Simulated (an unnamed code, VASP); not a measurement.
# Te2Pt (Moncheite) in two plane-wave programs

Aim: how closely do two programs agree when they are given the same cell, functional and k mesh? The cell is taken from a series of runs on this material, whose earlier steps may have relaxed, scaled, displaced or heated it; both programs get it as it stands.

Program: the unnamed code. Level of theory: plane waves, with VASP 6.6.1 beside it; LDA. Results are calculated unless marked as measured.

### 1. The starting structure

The structure is trigonal, space group P-3m1 (No. 164). Conventional cell: a = 4.020 Å, b = 4.020 Å, c = 5.088 Å, α = 90.00°, β = 90.00°, γ = 120.00°. Te has 3 Pt at 2.68 Å nearest. Pt has 6 Te at 2.68 Å nearest. Farther neighbours and most contacts between anions are not listed.

### 2. The unnamed code: zone-centre phonons, LDA

The unnamed code runs on its default PAW (the set named soft_2) files.

Second derivatives magnify differences that forces hide, and they need a tight electronic threshold.

Contents of input.yaml:

```yaml
crystal:
  lattice:
    - [4.020335469, 0.0, 0.0]
    - [-2.0101677345, 3.4817126479, 0.0]
    - [0.0, 0.0, 5.0883991948]
  atoms:
    - { symbol: Te, position: [0.3333333333, 0.6666666667, 0.2633720966] }
    - { symbol: Te, position: [0.6666666667, 0.3333333333, 0.7366279034] }
    - { symbol: Pt, position: [0.0, 0.0, 0.0] }
kpoints:
  mp_grid: { grid: [12, 12, 8] }
hamiltonian:
  xc: lda
scf:
  occupations: { method: methfessel_paxton, width: 0.15 }
output:
  eigenvalues: true
phonons:
  method: dfpt
```

Started as:

```
$ dft run input.yaml --threads 16 --pin off --max-ram 61440MiB --backend cuda --events-out ev --progress --plain --runs-dir out
```

Numbers of over 12 decimals in the logs are rounded to 6 here.

Log:

```text
Engine: dft, aarch64-unknown-linux-gnu
Pseudopotentials: kind: paw
Pseudopotential: Te, paw, valence charge 16, recommended cutoff 420 eV (normal), Te.paw
Pseudopotential: Pt, paw, valence charge 18, recommended cutoff 420 eV (normal), Pt.paw
Functional definition: SPW92
  exchange = slater_x
  correlation = pw_c
device memory: the entry about to start is reckoned to put 10.5 GiB on a device that reports 182.5 GiB free
GPU FFT provider: cuFFT
GPU libraries: cuBLAS 13.8.1, cuFFT 12.4.0, cuSOLVER 12.3.2
GPU matrix products: emulated (plane waves: as basis.precision tells), large ones in fixed point in workspaces of 1.00 GiB
Crystal: 3 atoms, lattice volume = 71.226 Å³
Basis set: ecut = 420 eV, 1397 PW (Γ), exchange–correlation on 54×54×72 points (8 copies of the dense FFT grid, shifted against one another)
Bands: 30, of which v1, the nominal top of the filled ones, is band 25 counted from 1 (24 counted from 0)
Symmetry: 12 space group operations
k-points: 320 of 1152 (irreducible under 2 space group operations, time reversal used)
Non-local potential: Te, projectors of the file, l = 0: 2, l = 1: 2, l = 2: 2, l = 3: 2
Non-local potential: Pt, projectors of the file, l = 0: 3, l = 1: 2, l = 2: 2, l = 3: 1
PAW form: soft (Blöchl's): semilocal exchange-correlation on the pseudo side does not see the compensation charge
PAW frozen core: Te, regenerated for the run's functional, and the local potential with it (the file was generated under x = pbe(κ = 0.804, μ = 0.219515), c = pbe(β = 0.066725))
PAW frozen core: Pt, regenerated for the run's functional, and the local potential with it (the file was generated under x = pbe(κ = 0.804, μ = 0.219515), c = pbe(β = 0.066725))
PAW one-centre angular grid: Te, 590 points (default); XC on 64 Gauss nodes
PAW one-centre angular grid: Pt, 590 points (default); XC on 64 Gauss nodes
Initial density: superposition of atomic densities (neutral atoms: chi_scale 0, normalization atom), corrected by the library's trained network
Initial wavefunctions: pseudopotential atomic-orbital guess
GPU buffer pool allocated for 26244 grid points (all kernels)
GPU transforms: local potential and band sums: pruned to the plane-wave sphere, on 27×27×36
Functional: x = slater, c = lda
SCF iter   1: F=—  HF=-25900.641815 eV  |F-HF|=—  |Δ(HF+E_count)|=         —  Δρ=6.29e-3  dr2=1.89e-2  ethr=1.77e-3  ⟨swp⟩=6.1  Hψ=40440  notcnv=0
preconditioner: auto → LDOS  [metal: Δε(μ)=0.020 eV  Ē_g=9.105 eV  σ=0.150 eV  W_gap=0.11  n_scr=22 (ndim 8)  ℏωp=20.6 eV  f_vac=0.010  D(μ)=1.38/eV (n_scr^D=8)  β→1.0]
SCF iter   2: F=—  HF=-25900.638576 eV  |F-HF|=—  |Δ(HF+E_count)|=   3.24e-3  S|Δr|=    0.00e0  Δρ=2.92e-3  dr2=8.42e-3  ethr=3.78e-5  ⟨swp⟩=2.0  Hψ=18954  notcnv=0
preconditioner: auto → Kerker (q_TF=auto, 2.572 Å⁻¹)  [metal: Δε(μ)=0.007 eV  Ē_g=9.107 eV  σ=0.150 eV  W_gap=0.04  n_scr=22 (ndim 8)  ℏωp=20.6 eV  f_vac=0.008  D(μ)=1.40/eV (n_scr^D=8)  β→0.5]
SCF iter   3: F=—  HF=-25900.635563 eV  |F-HF|=—  |Δ(HF+E_count)|=   3.01e-3  S|Δr|=    0.00e0  Δρ=8.94e-4  dr2=4.61e-4  ethr=1.68e-5  ⟨swp⟩=2.0  Hψ=16325  notcnv=0
SCF iter   4: F=—  HF=-25900.635522 eV  |F-HF|=—  |Δ(HF+E_count)|=   4.04e-5  S|Δr|=    0.00e0  Δρ=2.15e-4  dr2=6.46e-5  ethr=9.23e-7  ⟨swp⟩=2.1  Hψ=12760  notcnv=0
SCF iter   5: F=—  HF=-25900.635248 eV  |F-HF|=—  |Δ(HF+E_count)|=   2.74e-4  S|Δr|=    0.00e0  Δρ=7.26e-5  dr2=6.41e-6  ethr=1.29e-7  ⟨swp⟩=2.5  Hψ=12478  notcnv=0
SCF iter   6: F=—  HF=-25900.635563 eV  |F-HF|=—  |Δ(HF+E_count)|=   3.15e-4  S|Δr|=    0.00e0  Δρ=2.11e-5  dr2=4.48e-7  ethr=1.28e-8  ⟨swp⟩=2.0  Hψ=12773  notcnv=0
SCF iter   7: F=—  HF=-25900.635563 eV  |F-HF|=—  |Δ(HF+E_count)|=   6.94e-8  S|Δr|=    0.00e0  Δρ=8.98e-6  dr2=9.56e-8  ethr=8.97e-10  ⟨swp⟩=2.3  Hψ=15857  notcnv=0
SCF iter   8: F=—  HF=-25900.635563 eV  |F-HF|=—  |Δ(HF+E_count)|=   1.33e-8  S|Δr|=    0.00e0  Δρ=2.37e-6  dr2=7.22e-9  ethr=1.91e-10  ⟨swp⟩=2.6  Hψ=15064  notcnv=0
SCF iter   9: F=—  HF=-25900.635563 eV  |F-HF|=—  |Δ(HF+E_count)|=   3.11e-9  S|Δr|=    0.00e0  Δρ=6.86e-7  dr2=5.17e-10  ethr=1.44e-11  ⟨swp⟩=2.9  Hψ=16190  notcnv=0
SCF iter  10: F=—  HF=-25900.635563 eV  |F-HF|=—  |Δ(HF+E_count)|=  2.91e-11  S|Δr|=    0.00e0  Δρ=2.03e-7  dr2=3.64e-11  ethr=1.03e-12  ⟨swp⟩=2.1  Hψ=11551  notcnv=0
SCF iter  11: F=-25900.635563 eV  HF=-25900.635563 eV  |F-HF|=3.64e-12  |Δ(HF+E_count)|=  1.46e-11  S|Δr|=    0.00e0  Δρ=5.05e-8  dr2=2.09e-12  ethr=1.00e-12  ⟨swp⟩=6.1  Hψ=43218  notcnv=0
SCF 1 converged in 11 iterations: F = -25900.635563 eV  dr2 = 2.09e-12
  greatest PAW one-centre occupation: 1.000 electrons in one spin orbital (limit 2), on the Pt atom at site 2 (counted from 0), in its partial waves of l = 0
device memory: the entry about to start is reckoned to put 0.1 GiB (of the 0.3 GiB reckoned in all, the device holds 0.2 GiB already) on a device that reports 182.3 GiB free
device memory: the entry about to start is reckoned to put 3.7 GiB on a device that reports 182.3 GiB free
NSCF: frozen V_eff on 131 k-points, pencils in batches of 32, up to order 120
device memory: the entry about to start is reckoned to put 3.7 GiB on a device that reports 182.3 GiB free
NSCF: frozen V_eff on 131 k-points
device memory: the entry about to start is reckoned to put 6.8 GiB (of the 6.8 GiB reckoned in all, the device holds 0.1 GiB already) on a device that reports 182.2 GiB free
DFPT response loops at q = (0, 0, 0) (fractional): preconditioner auto → Kerker (q_TF=auto, 2.572 Å⁻¹) (partly filled bands, converged f_vac=0.008); β = 1.00, the filter's whole step (`scf.mixing.beta` (0.50) is not read by the response loops under this deck's `scf.mixing.preconditioner`; to damp them name `kerker` or `kerker_dos`, under which they read `scf.mixing.beta`, and type it under 1.00, their step now; both keys bind the ground state too); Anderson in place of MSR1; while a model of the screening serves, it and β = 1 on shorter waves in the place of filter and β
SCF converged after 11 iterations
Stability not checked: this state was not tested for a lower state beside it, because cold or Methfessel-Paxton smearing, or corrected tetrahedra, fill the levels in a way that the test cannot read (fill_not_monotonic; see scf.lower_state_search)
Free energy (F): -25900.635563 eV
Harris-Foulkes:  -25900.635563 eV  (|F-HF|=3.64e-12)
Internal energy: -25900.634846 eV  (E = F + TS)
E sigma→0 (E₀):  -25900.635384 eV
Entropy (-TS):   -0.000717 eV (-0.239 meV/atom)
Fermi energy:    14.028355 eV
--- Per-component energies (eV) ---
  E_band       = -686.806328
  E_kinetic    = 1006.057722
  E_local      = -4353.812750  (includes V_loc(G=0)·N_el)
  E_nonlocal   = -403.022159
  E_hartree    = 2320.509225
  E_xc         = -510.475939
  E_vxc        = -515.601643  (∫ρ·V_xc dr)
  E_paw        = -18198.547673  (= ΣΔE_a)
  E_vpaw       = -1061.445830  (= ΣTr[D̂ρ^β])
  E_aug_tail   = -0.000181  (compensation charges beyond the density's cutoff)
  E_ewald      = -5763.164282
  E_core_change = 1.821192  (= ΣΔE_core)
  E_smearing   = -0.000717  (= −TS)
  E_closure    = 0.000000  (closes the sum)
  Σ components = -25900.635563   (vs F -25900.635563, Δ=0.00e0)
--- Band table (eV; the first three rows and the last of 320) ---
  k-point 0: bands = [... 21 lower, 11.3228, 13.5243, 13.5243, 14.9131, 14.9131, 15.6561, 16.5534, 18.2651, ... 1 higher]
  k-point 1: bands = [... 21 lower, 11.3432, 13.3580, 13.3580, 15.1386, 15.1386, 15.1795, 16.6997, 18.6105, ... 1 higher]
  k-point 2: bands = [... 21 lower, 11.4081, 13.0521, 13.0521, 14.2060, 15.6175, 15.6175, 17.1395, 19.2100, ... 1 higher]
  k-point 319: bands = [... 21 lower, 10.5582, 11.0586, 11.1936, 11.7037, 16.0155, 16.3412, 19.1773, 19.6730, ... 1 higher]
--- Phonons (Γ-DFPT): 4 representative perturbations + reference (Σ response iterations 16) ---
  ASR residual: 5.646e-5 → 0.000e0 eV/Å²; symmetrization residual: 2.252e-10 eV/Å²
  ASR residual per site (eV/Å²): 1.01e-5 1.01e-5 5.65e-5
  Γ frequencies (cm⁻¹): 0.00 0.00 0.00 105.99 105.99 154.38 164.73 173.28 173.28
  non-analytic LO–TO correction: not included (Born effective charges unavailable; polar crystals: no LO–TO splitting at Γ)
```

The job ended after 4.5 s (1 × NVIDIA GB200 with 16 threads of Arm Neoverse V2, shared host; peak memory 2.7 GiB).

The column dr2 measures how far the density is from self-consistency, as an energy; F and HF (Harris–Foulkes) agree once it is small.

(Continued in part 2 of 2.)

[Lines on the potential files, build, host, timing and source positions are cut from VASP's logs without a mark.]

[Logs are printed without paths, hosts, clocks, repeated set-up lines and the standing remarks that a program may print on its own settings, such as how far it seeks lower states.]

[Hosts, paths, dates, database ids (printed as entryN), source tags and the programs' standing remarks are cut or masked in the printed files.]

[VASP runs that did not converge can be left out without a line of their own.]
